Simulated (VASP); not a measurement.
# SrLi (R-3m) in VASP: single point with PBE

Aim: the single point of SrLi with PBE.

Everything below comes from runs of VASP 6.6.1. Logs are shortened: lines on timing, memory, paths and dates and some standing lists are left out, and cuts for length are marked.

## (1) The cell of the first run

It takes space group R-3m (No. 166, trigonal). The conventional cell has a = 4.039 Å, b = 4.039 Å, c = 17.272 Å, α = 90.00°, β = 90.00°, γ = 120.00°. Li (site symmetry -3m) has 6 Sr at 3.70 Å and 6 Li at 4.04 Å as nearest neighbours. Sr (site symmetry -3m) has 6 Li at 3.70 Å and 6 Sr at 4.04 Å as nearest neighbours.

The cell comes from a database or a generator and needn't be the stable form of this composition.

## (2) Single point, PBE (Mg -> Sr on all its sites, cell and atoms relaxed)

INCAR reads:

```
ALGO     = Normal         # electronic algorithm
EDIFF    = 1E-6           # SCF threshold, eV
ENCUT    = 520            # plane-wave cutoff, eV
GGA      = PE             # functional
ISIF     = 2              # what is computed and relaxed
ISMEAR   = 0              # smearing method
LASPH    = T              # aspherical terms in the spheres
LCHARG   = T              # write CHGCAR
LELF     = T              # ELF
LREAL    = F              # projectors in reciprocal space
LVHAR    = T            
LWAVE    = F              # write WAVECAR
NBANDS   = 14             # bands
NELM     = 100            # most SCF steps
PREC     = Accurate       # precision mode
SIGMA    = 0.1            # smearing width, eV
```

KPOINTS reads:

```
k-points
0
Gamma
  15 15 15
```

POSCAR reads:

```
SrLi
1.0
    2.0196695140      1.1660567375      5.7573294454
   -2.0196695140      1.1660567375      5.7573294454
    0.0000000000     -2.3321134751      5.7573294454
Li Sr
1 1
Direct
    0.0000000000      0.0000000000      0.0000000000
    0.5000000000      0.5000000000      0.5000000000
```

Potentials or basis: VASP PAW PBE potentials, release 64 (Li_sv, Sr_sv).

Command:

```
cat potpaw_PBE.64/Li_sv/POTCAR potpaw_PBE.64/Sr_sv/POTCAR > POTCAR
mpirun -np 1 vasp_std > vasp.out
```

OUTCAR:

```text
EDIFF = 1E-6
   ENCUT = 520
   GGA = PE
   ISIF = 2
   ISMEAR = 0
   LASPH = T
   LREAL = F
   NELM = 100
   PREC = Accurate

 ion  position               nearest neighbor table
   1  0.000  0.000  0.000-   2 3.70   2 3.70   2 3.70   2 3.70   2 3.70   2 3.70
   2  0.500  0.500  0.500-   1 3.70   1 3.70   1 3.70   1 3.70   1 3.70   1 3.70

  LATTYP: Found a trigonal (rhomboedric) cell.
 ALAT       =     6.2117304838
 COS(alpha) =     0.7885705854

  Lattice vectors:

 A1 = (   2.0196695140,   1.1660567375,   5.7573294454)
 A2 = (  -2.0196695140,   1.1660567375,   5.7573294454)
 A3 = (   0.0000000000,  -2.3321134751,   5.7573294454)

Analysis of symmetry for initial positions (statically):
=====================================================================
 Subroutine PRICEL returns:
 Original cell was already a primitive cell.

 Routine SETGRP: Setting up the symmetry group for a
 trigonal (rhombohedral) supercell.

 Subroutine GETGRP returns: Found 12 space group operations
 (whereof 12 operations were pure point group operations)
 out of a pool of 12 trial point group operations.

The static configuration has the point symmetry D_3d.

Analysis of symmetry for dynamics (positions and initial velocities):
=====================================================================
 Subroutine PRICEL returns:
 Original cell was already a primitive cell.

 Routine SETGRP: Setting up the symmetry group for a
 trigonal (rhombohedral) supercell.

 Subroutine GETGRP returns: Found 12 space group operations
 (whereof 12 operations were pure point group operations)
 out of a pool of 12 trial point group operations.

The dynamic configuration has the point symmetry D_3d.

 Subroutine INISYM returns: Found 12 space group operations
 (whereof 12 operations are pure point group operations),
 and found     1 'primitive' translations

----------------------------------------------------------------------------------------

                                     Primitive cell

  volume of cell :      81.3528

  direct lattice vectors                    reciprocal lattice vectors
     2.019669514  1.166056737  5.757329445     0.247565256  0.142931867  0.057897214
    -2.019669514  1.166056737  5.757329445    -0.247565256  0.142931867  0.057897214
     0.000000000 -2.332113475  5.757329445     0.000000000 -0.285863734  0.057897214

  length of vectors
     6.211730484  6.211730484  6.211730484     0.291667897  0.291667897  0.291667897

[... 86 lines left out ...]
   ISIF   =      2    stress and relaxation
   ISYM   =      2    0-nonsym 1-usesym 2-fastsym
   POTIM  = 0.5000    time-step for ionic-motion
   TEBEG  =    0.0;   TEEND  =   0.0 temperature during run
   PSTRESS=    0.0 pullay stress
   NELECT =      13.0000    total number of electrons
   NUPDOWN=      -1.0000    fix difference up-down
   EMIN   =  10.00;   EMAX   =-10.00  energy-range for DOS
   EFERMI =   0.00;   METHOD = LEGACY
   ISMEAR =     0;   SIGMA  =   0.10  broadening in eV -4-tet -1-fermi 0-gaus
   EFERMI_NEDOS =   21; number of points for ismear=-14 and -15
   IALGO  =     38    algorithm
   IMIX   =      4    mixing-type and parameters
     AMIX     =   0.40;   BMIX     =  1.00
     AMIX_MAG =   1.60;   BMIX_MAG =  1.00
  volume/ion in A,a.u.               =      40.68       274.50
  Fermi-wavevector in a.u.,A,eV,Ry     =   0.888379  1.678794 10.737964  0.789218
  Thomas-Fermi vector in A             =   2.009801
   LORBIT       =      0    0 simple, 1 ext, 2 COOP (PROOUT), +10 PAW based schemes
   GGA     = PE    functional components
   LHFCALC =     F    Hartree Fock is set to
   AEXX    =    0.0000 exact exchange contribution
   IVDW    =     0    specifies the selected vdW correction
   LEPSILON=     F    determine dielectric tensor
   LRPA    =     F    only Hartree local field effects (RPA)
 non-spin polarized calculation
 Gauss-broadening in eV      SIGMA  =   0.10
  energy-cutoff  :      520.00
  volume of cell :       81.35
 maximum number of plane-waves:      2221
   NGX = 23   NGY = 23   NGZ = 23

 number of electron      12.9999996 magnetization

 Free energy of the ion-electron system (eV)
  ---------------------------------------------------
  ext. energy  EPLUGINS =         0.00000000
  ---------------------------------------------------
  free energy    TOTEN  =        -3.23244515 eV

  energy without entropy =       -3.22301208  energy(sigma->0) =       -3.22772861

 E-fermi :   1.0528     XC(G=0):  -7.0331

 val. band max:        1.0513007031   @ k =   0.3333   0.2000   0.0000
 cond. band min:       1.0561775990   @ k =   0.0000   0.0000   0.0000
 fundamental gap:      0.0048768959
 Fermi energy:         1.0527932441

 k-point     1 :       0.0000    0.0000    0.0000
  band No.  band energies     occupation
      1     -46.1743      2.00000
      2     -35.4732      2.00000
      3     -17.4643      2.00000
      4     -17.3476      2.00000
      5     -17.3476      2.00000
      6      -2.4633      2.00000
      7       1.0562      0.96183
      8       1.7584      0.00000
      9       3.6508      0.00000
     10       3.6508      0.00000
     11       5.2258      0.00000
     12       5.2258      0.00000
     13       7.3613      0.00000
     14       7.9348      0.00000
[... 377 lines left out ...]
      1     -46.1743      2.00000
      2     -35.4678      2.00000
      3     -17.4541      2.00000
      4     -17.4202      2.00000
      5     -17.3662      2.00000
      6      -1.9591      2.00000
      7       1.0035      1.51458
      8       2.0681      0.00000
      9       2.9701      0.00000
     10       4.1233      0.00000
     11       4.6506      0.00000
     12       5.0222      0.00000
     13       7.2846      0.00000
     14       7.4683      0.00000

 [... further k-points ...]
[... 5 lines left out ...]
  --------------------------------------------------------------------------------------
  -------------------------------------------------------------------------------------
  Total        0.0205101      0.0205101     -0.0181237     -0.0000000      0.0000000      0.0000000
  in kB        0.4039300      0.4039300     -0.3569323     -0.0000000      0.0000000      0.0000000
  external PRESSURE =       0.1503092 kB  Pullay stress =       0.0000000 kB

 VOLUME and BASIS-vectors are now :
 -----------------------------------------------------------------------------
  energy-cutoff  :      520.00
  volume of cell :       81.35
      direct lattice vectors                 reciprocal lattice vectors
     2.019669514  1.166056737  5.757329445     0.247565256  0.142931867  0.057897214
    -2.019669514  1.166056737  5.757329445    -0.247565256  0.142931867  0.057897214
     0.000000000 -2.332113475  5.757329445     0.000000000 -0.285863734  0.057897214

 POSITION                                       TOTAL-FORCE (eV/Angst)
 -----------------------------------------------------------------------------------
      0.00000      0.00000      0.00000        -0.000000      0.000000      0.000000
      0.00000     -0.00000      8.63599         0.000000     -0.000000     -0.000000
 -----------------------------------------------------------------------------------
    total drift:                                0.000000      0.000000     -0.000000

  FREE ENERGIE OF THE ION-ELECTRON SYSTEM (eV)
  ---------------------------------------------------
  free  energy   TOTEN  =        -3.2324451459 eV

  energy  without entropy=       -3.2230120838  energy(sigma->0) =       -3.22772861
```

It took 5.9 min on 1 thread of Intel Xeon Platinum 8488C (Sapphire Rapids), shared host; peak memory 0.6 GiB.

What came out:

- Free energy: -3.2324 eV
- Band gap on the k mesh: none (metal or under the smearing width)

Caveat: the cutoff is under 1.25 times the usual one of these potentials, so pressure, stress and relaxed cells hold a basis-set (Pulay) error.
